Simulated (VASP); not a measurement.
# LiNbO3 (P1) in VASP: single point with LDA

Aim: the single point of LiNbO3 with LDA.

Program: VASP 6.6.1. These are calculated values, not measurements. Logs are shortened: lines on timing, memory, paths and dates and some standing lists are left out, and cuts for length are marked.

### 1 The cell of the first run

The typed cell holds 10 atoms: a = 5.493 Å, b = 5.493 Å, c = 5.493 Å, α = 55.86°, β = 55.86°, γ = 55.86°.

### 2 Single point, LDA

INCAR reads:

```
PREC = Accurate
ENCUT = 520
EDIFF = 1E-6
ISMEAR = 0
SIGMA = 0.05
LREAL = F
LASPH = T
NELM = 100
ALGO = Normal
ISIF = 2
LWAVE = F
LCHARG = F
GGA = CA
NBANDS = 45
```

KPOINTS reads:

```
Automatic mesh
0
Gamma
  6 6 6
```

POSCAR reads:

```
LiNbO3
1.0
    2.5728411514      1.4854305313      4.6197926500
   -2.5728411514      1.4854305313      4.6197926500
    0.0000000000     -2.9708610626      4.6197926500
Li Nb O
2 2 6
Direct
    0.3567148649      0.3567148649      0.3567148649
    0.6432851351      0.6432851351      0.6432851351
    0.1143696339      0.1575361971      0.1386906715
    0.8261364523      0.8693030155      0.8504574899
    0.5602157378      0.9564037177      0.2200141155
    0.2200141155      0.5602157378      0.9564037177
    0.9564037177      0.2200141155      0.5602157378
    0.4397842622      0.0435962823      0.7799858845
    0.7799858845      0.4397842622      0.0435962823
    0.0435962823      0.7799858845      0.4397842622
```

Potentials or basis: VASP PAW LDA potentials, release 64 (Li_sv, Nb_sv, O).

On the command line:

```sh
cat potpaw_LDA.64/Li_sv/POTCAR potpaw_LDA.64/Nb_sv/POTCAR potpaw_LDA.64/O/POTCAR > POTCAR
mpirun -np 1 vasp_std > vasp.out
```

OUTCAR:

```text
PREC = Accurate
   ENCUT = 520
   EDIFF = 1E-6
   ISMEAR = 0
   LREAL = F
   LASPH = T
   NELM = 100
   ISIF = 2
   GGA = CA

 ion  position               nearest neighbor table
   1  0.357  0.357  0.357-   9 2.10   8 2.10  10 2.10   7 2.19   6 2.19   5 2.19
   2  0.643  0.643  0.643-   6 2.10   5 2.10   7 2.10  10 2.19   9 2.19   8 2.19
   3  0.114  0.158  0.139-   9 1.74  10 1.88   8 1.91   7 2.13   6 2.13   5 2.25   4 3.04   4 3.04
                             4 3.04
   4  0.826  0.869  0.850-   5 1.86   7 1.89   8 1.95   6 2.02   9 2.08  10 2.08   3 3.04   3 3.04
                             3 3.04
   5  0.560  0.956  0.220-   4 1.86   2 2.10   1 2.19   3 2.25
   6  0.220  0.560  0.956-   4 2.02   2 2.10   3 2.13   1 2.19
   7  0.956  0.220  0.560-   4 1.89   2 2.10   3 2.13   1 2.19
   8  0.440  0.044  0.780-   3 1.91   4 1.95   1 2.10   2 2.19
   9  0.780  0.440  0.044-   3 1.74   4 2.08   1 2.10   2 2.19
  10  0.044  0.780  0.440-   3 1.88   4 2.08   1 2.10   2 2.19

  LATTYP: Found a trigonal (rhomboedric) cell.
 ALAT       =     5.4925858739
 COS(alpha) =     0.5611640167

  Lattice vectors:

 A1 = (   2.5728411514,   1.4854305313,   4.6197926500)
 A2 = (  -2.5728411514,   1.4854305313,   4.6197926500)
 A3 = (   0.0000000000,  -2.9708610626,   4.6197926500)

Analysis of symmetry for initial positions (statically):
=====================================================================
 Subroutine PRICEL returns:
 Original cell was already a primitive cell.

 Routine SETGRP: Setting up the symmetry group for a
 trigonal (rhombohedral) supercell.

 Subroutine GETGRP returns: Found  1 space group operations
 (whereof  1 operations were pure point group operations)
 out of a pool of 12 trial point group operations.

The static configuration has the point symmetry C_1 .

Analysis of symmetry for dynamics (positions and initial velocities):
=====================================================================
 Subroutine PRICEL returns:
 Original cell was already a primitive cell.

 Routine SETGRP: Setting up the symmetry group for a
 trigonal (rhombohedral) supercell.

 Subroutine GETGRP returns: Found  1 space group operations
 (whereof  1 operations were pure point group operations)
 out of a pool of 12 trial point group operations.

The dynamic configuration has the point symmetry C_1 .

 Subroutine INISYM returns: Found  1 space group operations
 (whereof  1 operations are pure point group operations),
 and found     1 'primitive' translations

----------------------------------------------------------------------------------------

                                     Primitive cell

  volume of cell :     105.9349

  direct lattice vectors                    reciprocal lattice vectors
     2.572841151  1.485430531  4.619792650     0.194337688  0.112200916  0.072153310
    -2.572841151  1.485430531  4.619792650    -0.194337688  0.112200916  0.072153310
     0.000000000 -2.970861063  4.619792650     0.000000000 -0.224401833  0.072153310

  length of vectors
     5.492585874  5.492585874  5.492585874     0.235716530  0.235716530  0.235716530

  position of ions in fractional coordinates (direct lattice)
     0.356714865  0.356714865  0.356714865
     0.643285135  0.643285135  0.643285135
     0.114369634  0.157536197  0.138690672
     0.826136452  0.869303016  0.850457490
     0.560215738  0.956403718  0.220014115
     0.220014115  0.560215738  0.956403718
     0.956403718  0.220014115  0.560215738
     0.439784262  0.043596282  0.779985885
     0.779985885  0.439784262  0.043596282
     0.043596282  0.779985885  0.439784262

  ion indices of the primitive-cell ions
   primitive index   ion index
                 1           1
                 2           2
                 3           3
                 4           4
                 5           5
                 6           6
                 7           7
                 8           8
                 9           9
                10          10

----------------------------------------------------------------------------------------

 KPOINTS: Automatic mesh

Automatic generation of k-mesh.
 Grid dimensions read from file:
 generate k-points for:    6    6    6

 Generating k-lattice:

  Cartesian coordinates                     Fractional coordinates (reciprocal lattice)
     0.032389615  0.018700153  0.012025552     0.166666667 -0.000000000  0.000000000
    -0.032389615  0.018700153  0.012025552    -0.000000000  0.166666667  0.000000000
     0.000000000 -0.037400305  0.012025552     0.000000000  0.000000000  0.166666667

  Length of vectors
     0.039286088  0.039286088  0.039286088

  Shift w.r.t. Gamma in fractional coordinates (k-lattice)
     0.000000000  0.000000000  0.000000000

 Subroutine IBZKPT returns following result:
 ===========================================

 Found    112 irreducible k-points:

 Following reciprocal coordinates:
            Coordinates               Weight
  0.000000  0.000000  0.000000      1.000000
  0.166667 -0.000000  0.000000      2.000000
 -0.000000  0.166667  0.000000      2.000000
  0.000000  0.000000  0.166667      2.000000
  0.333333  0.000000  0.000000      2.000000
  0.000000  0.333333  0.000000      2.000000
[... 16 lines left out ...]
 -0.166667  0.500000  0.000000      2.000000
  0.166667  0.000000  0.500000      2.000000
 [... further k-points ...]
   k-points           NKPTS =    112   k-points in BZ     NKDIM =    112   number of bands    NBANDS=     45
   number of dos      NEDOS =    301   number of ions     NIONS =     10
   total plane-waves  NPLWV =  74088
   dimension x,y,z NGX =    42 NGY =   42 NGZ =   42
   dimension x,y,z NGXF=    84 NGYF=   84 NGZF=   84
   ions per type =               2   2   6
   NGX,Y,Z   is equivalent  to a cutoff of  12.71, 12.71, 12.71 a.u.
   NGXF,Y,Z  is equivalent  to a cutoff of  25.42, 25.42, 25.42 a.u.
 SYSTEM =  unknown system
   PREC   = accura    normal or accurate (medium, high low for compatibility)
   ISTART =      0    job   : 0-new  1-cont  2-samecut
   ICHARG =      2    charge: 1-file 2-atom 10-const
   ISPIN  =      1    spin polarized calculation?
   LNONCOLLINEAR =      F non collinear calculations
   LSORBIT =      F    spin-orbit coupling
   LASPH  =      T    aspherical Exc in radial PAW
   ENCUT  =  520.0 eV  38.22 Ry    6.18 a.u.  10.21 10.21 10.21*2*pi/ulx,y,z
   NELM   =    100;   NELMIN=  2; NELMDL= -5     # of ELM steps
   EDIFF  = 0.1E-05   stopping-criterion for ELM
   LREAL  =      F    real-space projection
   EDIFFG = 0.1E-04   stopping-criterion for IOM
   NSW    =      0    number of steps for IOM
   IBRION =     -1    ionic relax: 0-MD 1-quasi-New 2-CG
   NFREE  =      0    steps in history (QN), initial steepest desc. (CG)
   ISIF   =      2    stress and relaxation
   ISYM   =      2    0-nonsym 1-usesym 2-fastsym
   POTIM  = 0.5000    time-step for ionic-motion
   TEBEG  =    0.0;   TEEND  =   0.0 temperature during run
   PSTRESS=    0.0 pullay stress
   NELECT =      68.0000    total number of electrons
   NUPDOWN=      -1.0000    fix difference up-down
   EMIN   =  10.00;   EMAX   =-10.00  energy-range for DOS
   EFERMI =   0.00;   METHOD = LEGACY
   ISMEAR =     0;   SIGMA  =   0.05  broadening in eV -4-tet -1-fermi 0-gaus
   EFERMI_NEDOS =   21; number of points for ismear=-14 and -15
   IALGO  =     38    algorithm
   IMIX   =      4    mixing-type and parameters
     AMIX     =   0.40;   BMIX     =  1.00
     AMIX_MAG =   1.60;   BMIX_MAG =  1.00
  volume/ion in A,a.u.               =      10.59        71.49
  Fermi-wavevector in a.u.,A,eV,Ry     =   1.412206  2.668683 27.134458  1.994326
  Thomas-Fermi vector in A             =   2.533979
   LORBIT       =      0    0 simple, 1 ext, 2 COOP (PROOUT), +10 PAW based schemes
   GGA     = CA    functional components
   LHFCALC =     F    Hartree Fock is set to
   AEXX    =    0.0000 exact exchange contribution
   IVDW    =     0    specifies the selected vdW correction
   LEPSILON=     F    determine dielectric tensor
   LRPA    =     F    only Hartree local field effects (RPA)
 non-spin polarized calculation
 Gauss-broadening in eV      SIGMA  =   0.05
  energy-cutoff  :      520.00
  volume of cell :      105.93
 maximum number of plane-waves:      2892
 NGX is ok and might be reduce to    42
   NGX = 21   NGY = 21   NGZ = 21

 number of electron      67.9999994 magnetization

 Free energy of the ion-electron system (eV)
  ---------------------------------------------------
  ext. energy  EPLUGINS =         0.00000000
  ---------------------------------------------------
  free energy    TOTEN  =       -86.55018919 eV

  energy without entropy =      -86.55018919  energy(sigma->0) =      -86.55018919

 E-fermi :   3.7290     XC(G=0): -11.2999

 val. band max:        3.4576014804   @ k =   0.3333   0.1667   0.0000
 cond. band min:       6.9126860774   @ k =   0.0000   0.0000   0.5000
 fundamental gap:      3.4550845970
 Fermi energy:         3.7289801714

 k-point     1 :       0.0000    0.0000    0.0000
  band No.  band energies     occupation
      1     -50.4777      2.00000
      2     -50.2925      2.00000
      3     -38.0489      2.00000
      4     -37.9829      2.00000
      5     -27.4546      2.00000
      6     -27.1693      2.00000
[... 37 lines left out ...]
     44      12.2220      0.00000
     45      12.5336      0.00000

 k-point     2 :       0.1667   -0.0000    0.0000
  band No.  band energies     occupation
      1     -50.4745      2.00000
      2     -50.2959      2.00000
      3     -38.0487      2.00000
      4     -37.9831      2.00000
      5     -27.4569      2.00000
      6     -27.1620      2.00000
[... 37 lines left out ...]
     44      12.2254      0.00000
     45      12.4915      0.00000

 k-point     3 :      -0.0000    0.1667    0.0000
  band No.  band energies     occupation
      1     -50.4744      2.00000
      2     -50.2959      2.00000
      3     -38.0487      2.00000
      4     -37.9831      2.00000
      5     -27.4476      2.00000
      6     -27.1738      2.00000
[... 37 lines left out ...]
     44      12.1653      0.00000
     45      12.5262      0.00000

 k-point     4 :       0.0000    0.0000    0.1667
  band No.  band energies     occupation
      1     -50.4745      2.00000
      2     -50.2958      2.00000
      3     -38.0487      2.00000
      4     -37.9831      2.00000
      5     -27.4619      2.00000
      6     -27.1518      2.00000
[... 901 lines left out ...]
     44      12.4010      0.00000
     45      12.8532      0.00000

 k-point    23 :      -0.1667    0.5000    0.0000
  band No.  band energies     occupation
      1     -50.4636      2.00000
      2     -50.3070      2.00000
      3     -38.0482      2.00000
      4     -37.9837      2.00000
      5     -27.4483      2.00000
      6     -27.1411      2.00000
[... 37 lines left out ...]
     44      12.5130      0.00000
     45      13.0345      0.00000

 k-point    24 :       0.1667    0.0000    0.5000
  band No.  band energies     occupation
      1     -50.4638      2.00000
      2     -50.3068      2.00000
      3     -38.0482      2.00000
      4     -37.9837      2.00000
      5     -27.4735      2.00000
      6     -27.0943      2.00000
[... 37 lines left out ...]
     44      12.2445      0.00000
     45      12.8505      0.00000

 [... further k-points ...]

------------------------ aborting loop because EDIFF is reached ----------------------------------------

  FORCE on cell =-STRESS in cart. coord.  units (eV):
  Direction    XX          YY          ZZ          XY          YZ          ZX
  --------------------------------------------------------------------------------------
  -------------------------------------------------------------------------------------
  Total        4.6088317      0.0786257      0.4504620     -0.3497212     -0.4415493      2.0712805
  in kB       69.7047502      1.1891486      6.8128631     -5.2892434     -6.6780659     31.3263964
  external PRESSURE =      25.9022540 kB  Pullay stress =       0.0000000 kB

 VOLUME and BASIS-vectors are now :
 -----------------------------------------------------------------------------
  energy-cutoff  :      520.00
  volume of cell :      105.93
      direct lattice vectors                 reciprocal lattice vectors
     2.572841151  1.485430531  4.619792650     0.194337688  0.112200916  0.072153310
    -2.572841151  1.485430531  4.619792650    -0.194337688  0.112200916  0.072153310
     0.000000000 -2.970861063  4.619792650     0.000000000 -0.224401833  0.072153310

 POSITION                                       TOTAL-FORCE (eV/Angst)
 -----------------------------------------------------------------------------------
      0.00000      0.00000      4.94385        -0.189102     -0.015360     -0.455602
      0.00000      0.00000      8.91553        -0.132788      0.029114     -0.460613
     -0.11106     -0.00813      1.89687         3.779848     -0.086594      3.800129
     -0.11106     -0.00813     11.76152         1.685193      0.376121      3.163820
     -1.01933      1.59920      8.02289        -0.023268      0.046238     -0.295475
     -0.87528     -1.68237      8.02289        -0.926444     -0.370346     -1.364258
      1.89461      0.08316      8.02289        -0.151249     -0.023277     -0.569300
      1.01933     -1.59920      5.83649        -0.681880      0.137962     -1.039280
      0.87528      1.68237      5.83649        -3.311419     -0.083531     -2.238683
     -1.89461     -0.08316      5.83649        -0.048891     -0.010326     -0.540736
 -----------------------------------------------------------------------------------
    total drift:                                0.000078      0.000090      0.000076

  FREE ENERGIE OF THE ION-ELECTRON SYSTEM (eV)
  ---------------------------------------------------
  free  energy   TOTEN  =       -86.5501891877 eV

  energy  without entropy=      -86.5501891877  energy(sigma->0) =      -86.55018919
```

It took 5.5 min on 1 thread of AMD EPYC 9R45 (Zen 5), shared host; peak memory 0.47 GiB.

What came out:

```
Free energy            : -86.5502 eV
Largest force          : 5.361 eV/Å
Band gap on the k mesh : 3.46 eV (least direct gap 3.51 eV)
```

Forces in eV/Å, atoms in the order of the input:
```
Li  -0.189 -0.015 -0.456
Li  -0.133  0.029 -0.461
Nb   3.780 -0.087  3.800
Nb   1.685  0.376  3.164
O   -0.023  0.046 -0.295
O   -0.926 -0.370 -1.364
O   -0.151 -0.023 -0.569
O   -0.682  0.138 -1.039
O   -3.311 -0.084 -2.239
O   -0.049 -0.010 -0.541
```

Levels at points of the mesh, in eV from the valence-band top:
```
           k point  band 32  band 33  band 34  band 35  band 36  band 37
(0.00, 0.00, 0.00)    -0.53    -0.30    -0.04     4.13     4.28     4.54
(0.50, 0.00, 0.00)    -0.47    -0.36    -0.08     3.57     3.85     4.57
(0.00, 0.50, 0.00)    -0.44    -0.34    -0.04     3.57     4.03     4.40
(0.00, 0.00, 0.50)    -0.47    -0.25    -0.05     3.46     3.98     4.41
(0.50, 0.50, 0.00)    -0.53    -0.33    -0.06     3.49     4.28     4.36
(0.50, 0.00, 0.50)    -0.49    -0.26    -0.13     3.72     4.06     4.45
(0.00, 0.50, 0.50)    -0.53    -0.48    -0.02     3.81     3.96     4.58
(0.50, 0.50, 0.50)    -0.57    -0.33    -0.18     4.01     4.60     4.64
```

Caveat: the cell differs from its parent crystal (all Nb atoms moved -0.150 Å, as atom 3 towards its neighbour atom 5 (O) at 2.098 Å); the cutoff is under 1.25 times the usual one of these potentials, so pressure, stress and relaxed cells hold a basis-set (Pulay) error; forces of over 1 eV/Å act on the atoms, so gaps and moduli don't describe the material at rest.
